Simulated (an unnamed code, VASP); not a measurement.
# CdH2O2: VASP beside the unnamed code, part 2 of 2

Wanted: the spread between two codes on one cell, functional and k mesh.

VASP 6.6.1 and the unnamed code.

So far. Step 2 (unnamed code: single point, HSE06): The run ends at a pressure of -0.83 GPa, with forces up to 1.2 eV/Å.

### Step 3. VASP: single point, HSE06 (continued)

Level of this step: HSE06; plane waves and PAW (Cd, O, H) (VASP).

Numbers of over 12 decimals in the logs are rounded to 6 here.

From OUTCAR (step 3):

```text
ion  position               nearest neighbor table
   1  0.000  0.000  0.000-   2 2.30   3 2.30   3 2.30   2 2.30   2 2.30   3 2.30
   2  0.667  0.333  0.765-   4 0.98   1 2.30   1 2.30   1 2.30
   3  0.333  0.667  0.235-   5 0.98   1 2.30   1 2.30   1 2.30
   4  0.667  0.333  0.553-   2 0.98
   5  0.333  0.667  0.447-   3 0.98

  LATTYP: Found a hexagonal cell.
 ALAT       =     3.5155259648
 C/A-ratio  =     1.3207068690

 Subroutine GETGRP returns: Found 12 space group operations
 (whereof 12 operations were pure point group operations)

The static configuration has the point symmetry D_3d.

 Found     24 irreducible k-points:

   k-points           NKPTS =     24   k-points in BZ     NKDIM =    144   number of bands    NBANDS=     19

   dimension x,y,z NGX =    24 NGY =   24 NGZ =   32
   dimension x,y,z NGXF=    48 NGYF=   48 NGZF=   64

   ENCUT  =  420.0 eV  30.87 Ry    5.56 a.u.   5.87  5.87  7.76*2*pi/ulx,y,z

   NELECT =      26.0000    total number of electrons

 k-points in reciprocal lattice and weights: Automatic mesh
   0.00000000  0.00000000  0.00000000       0.007
   0.16666667  0.00000000  0.00000000       0.042
   0.33333333  0.00000000  0.00000000       0.042
   0.50000000  0.00000000  0.00000000       0.021
   0.16666667  0.16666667  0.00000000       0.042
   0.33333333  0.16666667  0.00000000       0.083
   0.33333333  0.33333333  0.00000000       0.014
   0.00000000  0.00000000  0.25000000       0.014
   0.16666667  0.00000000  0.25000000       0.042
[...]
0.33333333  0.16666667  0.50000000       0.083
   0.33333333  0.33333333  0.50000000       0.014

  exchange ACFDT corr.  =         0.00000000  see jH, gK, PRB 81, 115126

 average (electrostatic) potential at core
       1 -32.4853       2 -67.8356       3 -67.8356       4 -34.1951       5 -34.1951

 E-fermi :  -1.0939

 k-point     1 :       0.0000    0.0000    0.0000
  band No.  band energies     occupation
    ...
      9      -5.4465      2.00000
     10      -2.2989      2.00000
     11      -2.2988      2.00000
     12      -1.5448      2.00000
     13      -1.5447      2.00000
     14       2.1839      0.00000
     15       6.7240      0.00000
     16      11.1125      0.00000
     17      13.7883      0.00000
     18      13.7883      0.00000
    ...

 k-point     2 :       0.1667    0.0000    0.0000
  band No.  band energies     occupation
    ...
      9      -5.3816      2.00000
     10      -3.2223      2.00000
     11      -2.6180      2.00000
     12      -1.8995      2.00000
     13      -1.4245      2.00000
     14       3.3581      0.00000
     15       7.5560      0.00000
     16      10.4842      0.00000
     17      12.0603      0.00000
     18      13.8820      0.00000
    ...

 k-point     3 :       0.3333    0.0000    0.0000
  band No.  band energies     occupation
    ...
      9      -5.1086      2.00000
     10      -4.3015      2.00000
     11      -3.2289      2.00000
     12      -2.9041      2.00000
     13      -1.2554      2.00000
     14       5.4413      0.00000
     15       8.6881      0.00000
     16       9.2103      0.00000
     17      11.0703      0.00000
     18      12.5509      0.00000
    ...

  energy-cutoff  :      420.00
  volume of cell :       49.69
      direct lattice vectors                 reciprocal lattice vectors
     3.515525965  0.000000000  0.000000000     0.284452457  0.164228703  0.000000000
    -1.757762982  3.044534793  0.000000000     0.000000000  0.328457406  0.000000000
     0.000000000  0.000000000  4.642979290     0.000000000  0.000000000  0.215378949

 POSITION                                       TOTAL-FORCE (eV/Angst)
 -----------------------------------------------------------------------------------
      0.00000      0.00000      0.00000         0.000000      0.000000      0.000000
      1.75776      1.01484      3.55090        -0.000000     -0.000000     -1.100579
     -0.00000      2.02969      1.09208         0.000000      0.000000      1.100579
      1.75776      1.01484      2.56682         0.000000      0.000000      0.965271
     -0.00000      2.02969      2.07616         0.000000      0.000000     -0.965271
 -----------------------------------------------------------------------------------
    total drift:                                0.000000     -0.000000      0.000004

  FREE ENERGIE OF THE ION-ELECTRON SYSTEM (eV)
  ---------------------------------------------------
  free  energy   TOTEN  =       -28.2119984899 eV

  energy  without entropy=      -28.2119984899  energy(sigma->0) =      -28.21199849

 total charge
# of ion       s       p       d       tot
------------------------------------------
    1        0.270   0.242   9.704  10.216
    2        1.577   3.562   0.000   5.139
    3        1.577   3.562   0.000   5.139
    4        0.609   0.117   0.000   0.725
    5        0.609   0.117   0.000   0.725
--------------------------------------------------
tot          4.643   7.599   9.704  21.946

[... 3 further parts left out ...]
```

### Step 4. Differences

Known differences besides the potentials themselves: exact exchange at q = 0 is treated differently, which shows on coarse meshes; VASP keeps PBE cores, the unnamed code makes them for the functional; the data sets hold 34 valence electrons in the unnamed code (default PAW (the set named soft_2) files) and 26 in VASP; VASP takes a coarser grid for exact exchange (PRECFOCK = Fast). Total energies have different zeros and are not compared.

The two programs side by side:

```csv
quantity,unnamed code,VASP,difference
gap on the k mesh (eV),3.384,3.364,+0.019
```

Forces (eV/Å; atoms numbered as in POSCAR):

```
atom       unnamed x, y, z          VASP x, y, z
 Cd1   0.000, 0.000, 0.000   0.000, 0.000, 0.000
  O2  0.000, 0.000, -1.175  0.000, 0.000, -1.101
  O3   0.000, 0.000, 1.175   0.000, 0.000, 1.101
  H4   0.000, 0.000, 1.130   0.000, 0.000, 0.965
  H5  0.000, 0.000, -1.130  0.000, 0.000, -0.965
```

The forces differ by 66 meV/Å r.m.s., which is 12.3 % of the r.m.s. force of 0.53 eV/Å (both taken over all components). A gap on the mesh is an upper bound, since the band edges may lie between its points.

### Step 5. What the set-up changes

Further runs change the set-up of one program: the unnamed code's method, potentials or start, or VASP's data sets, cutoff or form of LDA. The table gives the unnamed code less VASP for each quantity, since a change that brings one quantity closer may part another.

```
                                        run  r.m.s. force difference (meV/Å)  gap on the k mesh (eV)
                                   as above                               66                   0.019
                       cores kept as stored                               68                   0.020
  unnamed's larger PAW set (cutoff 1000 eV)                               74                   0.018
norm-conserving potentials (cutoff 1240 eV)                               46                   0.024
```

Wall times of the further runs, in the table's order: the unnamed code 13 s, the unnamed code 77 s and the unnamed code 82 s, on 4 threads of Arm Neoverse V1, shared host.

### Step 6. Summary of results

| Item | Value |
| --- | --- |
| r.m.s. force difference (single point, HSE06) | 12 % of the r.m.s. force |

**Reading.** The r.m.s. force difference is 12 % of the r.m.s. force (single point, HSE06), beyond the 3 % picked in this series as the mark of a large difference. Single point, HSE06, norm-conserving potentials (cutoff 1240 eV): r.m.s. force difference goes from 66 to 46 meV/Å; the difference in gap on the k mesh goes from 0.019 to 0.024 eV. How closely two codes agree says nothing of how well the functional describes the real material.

[Lines on the potential files, build, host, timing and source positions are cut from VASP's logs without a mark.]

[Logs are printed without paths, hosts, clocks, repeated set-up lines and the standing remarks that a program may print on its own settings, such as how far it seeks lower states.]

[Hosts, paths, dates, database ids (printed as entryN), source tags and the programs' standing remarks are cut or masked in the printed files.]
